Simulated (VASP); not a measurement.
# Y2H2C (P-3m1) in VASP: single point with r2SCAN

Aim: the single point of Y2H2C with r2SCAN.

All numbers are computed with VASP 6.6.1; they aren't measurements. Logs are shortened: lines on timing, memory, paths and dates and some standing lists are left out, and cuts for length are marked.

## 1. The cell of the first run

Symmetry: P-3m1, No. 164, trigonal system. Conventional cell: a = 3.656 Å, b = 3.656 Å, c = 5.997 Å, α = 90.00°, β = 90.00°, γ = 120.00°. Within 3.0 Å of Y (site symmetry 3m) lie 4 H at 2.28 to 2.33 Å and 3 C at 2.51 Å. H (site symmetry 3m) has 4 Y at 2.28 to 2.33 Å and 3 H at 2.47 Å within 3.0 Å. C (site symmetry -3m) has 6 Y at 2.51 Å and 6 H at 3.16 Å within 3.3 Å.

## 2. Single point, r2SCAN

Contents of POSCAR:

```
Y2H2C
1.0
    3.6555989322      0.0000000000      0.0000000000
   -1.8277994661      3.1658415413      0.0000000000
    0.0000000000      0.0000000000      5.9973000000
Y H C
2 2 1
Direct
    0.3333333333      0.6666666667      0.2265000000
    0.6666666667      0.3333333333      0.7735000000
    0.3333333333      0.6666666667      0.6070000000
    0.6666666667      0.3333333333      0.3930000000
    0.0000000000      0.0000000000      0.0000000000
```

Contents of INCAR.step1:

```
PREC     = Accurate       # precision mode
ENCUT    = 520            # plane-wave cutoff, eV
ISMEAR   = 0              # smearing method
SIGMA    = 0.1            # smearing width, eV
LREAL    = F              # projectors in reciprocal space
LASPH    = T              # aspherical terms in the spheres
NELM     = 60             # most SCF steps
NBANDS   = 22             # bands
GGA      = PE             # functional
ALGO     = Normal         # electronic algorithm
EDIFF    = 1E-4           # SCF threshold, eV
LWAVE    = T              # write WAVECAR
LCHARG   = F              # write CHGCAR
```

Contents of INCAR.step2:

```
PREC     = Accurate       # precision mode
ENCUT    = 520            # plane-wave cutoff, eV
EDIFF    = 1E-6           # SCF threshold, eV
ISMEAR   = 0              # smearing method
SIGMA    = 0.1            # smearing width, eV
LREAL    = F              # projectors in reciprocal space
LASPH    = T              # aspherical terms in the spheres
NELM     = 60             # most SCF steps
ALGO     = Normal         # electronic algorithm
ISIF     = 2              # what is computed and relaxed
LWAVE    = F              # write WAVECAR
LCHARG   = F              # write CHGCAR
METAGGA  = R2SCAN         # meta-GGA
LMIXTAU  = T            
NBANDS   = 22             # bands
ISTART   = 1
```

Contents of KPOINTS:

```
Automatic mesh
0
Gamma
  6 6 4
```

Potentials or basis: VASP PAW PBE potentials, release 64 (Y_sv, H, C).

On the command line:

```
cat potpaw_PBE.64/Y_sv/POTCAR potpaw_PBE.64/H/POTCAR potpaw_PBE.64/C/POTCAR > POTCAR
cp INCAR.step1 INCAR
mpirun -np 1 vasp_std > vasp.out
cp INCAR.step2 INCAR
mpirun -np 1 vasp_std > vasp.out
```

OUTCAR:

```text
PREC = Accurate
   ENCUT = 520
   EDIFF = 1E-6
   ISMEAR = 0
   LREAL = F
   LASPH = T
   NELM = 60
   ISIF = 2
   METAGGA = R2SCAN
   ISTART = 1

 ion  position               nearest neighbor table
   1  0.333  0.667  0.227-   3 2.28   4 2.33   4 2.33   4 2.33   5 2.51   5 2.51   5 2.51   2 3.44
                             2 3.44   2 3.44   2 3.90   2 3.90   2 3.90
   2  0.667  0.333  0.773-   4 2.28   3 2.33   3 2.33   3 2.33   5 2.51   5 2.51   5 2.51   1 3.44
                             1 3.44   1 3.44   1 3.90   1 3.90   1 3.90
   3  0.333  0.667  0.607-   1 2.28   2 2.33   2 2.33   2 2.33
   4  0.667  0.333  0.393-   2 2.28   1 2.33   1 2.33   1 2.33
   5  0.000  0.000  0.000-   1 2.51   2 2.51   1 2.51   2 2.51   2 2.51   1 2.51

  LATTYP: Found a hexagonal cell.
 ALAT       =     3.6555989322
 C/A-ratio  =     1.6405793172

  Lattice vectors:

 A1 = (   3.6555989322,   0.0000000000,   0.0000000000)
 A2 = (  -1.8277994661,   3.1658415413,   0.0000000000)
 A3 = (   0.0000000000,   0.0000000000,   5.9973000000)

Analysis of symmetry for initial positions (statically):
=====================================================================
 Subroutine PRICEL returns:
 Original cell was already a primitive cell.

 Routine SETGRP: Setting up the symmetry group for a
 hexagonal supercell.

 Subroutine GETGRP returns: Found 12 space group operations
 (whereof 12 operations were pure point group operations)
 out of a pool of 24 trial point group operations.

The static configuration has the point symmetry D_3d.

Analysis of symmetry for dynamics (positions and initial velocities):
=====================================================================
 Subroutine PRICEL returns:
 Original cell was already a primitive cell.

 Routine SETGRP: Setting up the symmetry group for a
 hexagonal supercell.

 Subroutine GETGRP returns: Found 12 space group operations
 (whereof 12 operations were pure point group operations)
 out of a pool of 24 trial point group operations.

The dynamic configuration has the point symmetry D_3d.

 Subroutine INISYM returns: Found 12 space group operations
 (whereof 12 operations are pure point group operations),
 and found     1 'primitive' translations

----------------------------------------------------------------------------------------

                                     Primitive cell

  volume of cell :      69.4070
[... 94 lines left out ...]
   EDIFF  = 0.1E-05   stopping-criterion for ELM
   LREAL  =      F    real-space projection
   EDIFFG = 0.1E-04   stopping-criterion for IOM
   NSW    =      0    number of steps for IOM
   IBRION =     -1    ionic relax: 0-MD 1-quasi-New 2-CG
   NFREE  =      0    steps in history (QN), initial steepest desc. (CG)
   ISIF   =      2    stress and relaxation
   ISYM   =      2    0-nonsym 1-usesym 2-fastsym
   POTIM  = 0.5000    time-step for ionic-motion
   TEBEG  =    0.0;   TEEND  =   0.0 temperature during run
   PSTRESS=    0.0 pullay stress
   NELECT =      28.0000    total number of electrons
   NUPDOWN=      -1.0000    fix difference up-down
   EMIN   =  10.00;   EMAX   =-10.00  energy-range for DOS
   EFERMI =   0.00;   METHOD = LEGACY
   ISMEAR =     0;   SIGMA  =   0.10  broadening in eV -4-tet -1-fermi 0-gaus
   EFERMI_NEDOS =   21; number of points for ismear=-14 and -15
   IALGO  =     38    algorithm
   IMIX   =      4    mixing-type and parameters
     AMIX     =   0.40;   BMIX     =  1.00
     AMIX_MAG =   1.60;   BMIX_MAG =  1.00
  volume/ion in A,a.u.               =      13.88        93.68
  Fermi-wavevector in a.u.,A,eV,Ry     =   1.209650  2.285907 19.908763  1.463253
  Thomas-Fermi vector in A             =   2.345221
   LORBIT       =      0    0 simple, 1 ext, 2 COOP (PROOUT), +10 PAW based schemes
   METAGGA = R2SCAN    functional components
   LHFCALC =     F    Hartree Fock is set to
   AEXX    =    0.0000 exact exchange contribution
   IVDW    =     0    specifies the selected vdW correction
   LEPSILON=     F    determine dielectric tensor
   LRPA    =     F    only Hartree local field effects (RPA)
 non-spin polarized calculation
 Gauss-broadening in eV      SIGMA  =   0.10
  energy-cutoff  :      520.00
  volume of cell :       69.41
 maximum number of plane-waves:      1882
 NGX is ok and might be reduce to    28
   NGX = 13   NGY = 13   NGZ = 23

 number of electron      28.0000000 magnetization

 Free energy of the ion-electron system (eV)
  ---------------------------------------------------
  ext. energy  EPLUGINS =         0.00000000
  ---------------------------------------------------
  free energy    TOTEN  =       -60.89146345 eV

  energy without entropy =      -60.89039217  energy(sigma->0) =      -60.89092781

 E-fermi :   3.1075     XC(G=0): -10.6789

 val. band max:        2.7153787891   @ k =   0.0000   0.0000   0.2500
 cond. band min:       3.1380016314   @ k =   0.5000   0.0000   0.0000
 fundamental gap:      0.4226228423
 Fermi energy:         3.1075444130

 k-point     1 :       0.0000    0.0000    0.0000
  band No.  band energies     occupation
      1     -39.8365      2.00000
      2     -39.7629      2.00000
      3     -19.5909      2.00000
      4     -19.0185      2.00000
      5     -19.0185      2.00000
      6     -18.9468      2.00000
[... 589 lines left out ...]
     21      10.7483      0.00000
     22      10.7908      0.00000

------------------------ aborting loop because EDIFF is reached ----------------------------------------

  FORCE on cell =-STRESS in cart. coord.  units (eV):
  Direction    XX          YY          ZZ          XY          YZ          ZX
  --------------------------------------------------------------------------------------
  -------------------------------------------------------------------------------------
  Total        0.2081007      0.2081007     -0.0292963      0.0000000     -0.0000000      0.0000000
  in kB        4.8037528      4.8037528     -0.6762699      0.0000000     -0.0000000      0.0000000
  external PRESSURE =       2.9770786 kB  Pullay stress =       0.0000000 kB

 VOLUME and BASIS-vectors are now :
 -----------------------------------------------------------------------------
  energy-cutoff  :      520.00
  volume of cell :       69.41
      direct lattice vectors                 reciprocal lattice vectors
     3.655598932  0.000000000  0.000000000     0.273552985  0.157935890  0.000000000
    -1.827799466  3.165841541  0.000000000     0.000000000  0.315871779  0.000000000
     0.000000000  0.000000000  5.997300000     0.000000000  0.000000000  0.166741700

 POSITION                                       TOTAL-FORCE (eV/Angst)
 -----------------------------------------------------------------------------------
     -0.00000      2.11056      1.35839         0.000000      0.000000     -0.226933
      1.82780      1.05528      4.63891        -0.000000      0.000000      0.226933
     -0.00000      2.11056      3.64036         0.000000      0.000000      0.080051
      1.82780      1.05528      2.35694         0.000000     -0.000000     -0.080051
      0.00000      0.00000      0.00000         0.000000      0.000000      0.000000
 -----------------------------------------------------------------------------------
    total drift:                                0.000000     -0.000000      0.000000

  FREE ENERGIE OF THE ION-ELECTRON SYSTEM (eV)
  ---------------------------------------------------
  free  energy   TOTEN  =       -60.8914634453 eV

  energy  without entropy=      -60.8903921653  energy(sigma->0) =      -60.89092781
```

It took 2.8 min on 1 thread of Intel Xeon Platinum 8259CL at 2.50GHz (Skylake/Cascade Lake), shared host; peak memory 0.22 GiB.

What came out:

```yaml
Free_energy: -60.8915 eV
Pressure: 0.3 GPa
Largest_force: 0.227 eV/Å
Band_gap_on_the_k_mesh: zero (bands 14 and 15 overlap by 0.59 eV)
```

Forces in eV/Å, atoms in the order of the input:
```
Y    0.000  0.000 -0.227
Y    0.000  0.000  0.227
H    0.000  0.000  0.080
H    0.000  0.000 -0.080
C    0.000  0.000  0.000
```

Levels at points of the mesh, in eV from the Fermi level:
| k point | band 10 | band 11 | band 12 | band 13 | band 14 | band 15 | band 16 | band 17 | band 18 | band 19 |
| --- | --- | --- | --- | --- | --- | --- | --- | --- | --- | --- |
| (0.00, 0.00, 0.00) | -5.38 | -4.29 | -0.65 | -0.65 | 0.62 | 2.79 | 3.22 | 3.22 | 3.83 | 3.83 |
| (0.50, 0.00, 0.00) | -4.90 | -3.77 | -1.53 | -0.76 | -0.65 | 0.03 | 4.67 | 4.94 | 5.36 | 5.82 |
| (0.00, 0.00, 0.50) | -6.31 | -2.73 | -1.43 | -0.74 | -0.74 | 2.81 | 2.81 | 4.66 | 4.69 | 4.95 |
| (0.50, 0.00, 0.50) | -4.42 | -3.77 | -2.45 | -0.85 | -0.50 | 0.97 | 3.04 | 3.83 | 5.24 | 5.83 |

Caveat: the PAW data sets were made with another functional, which shifts forces and pressure a little.
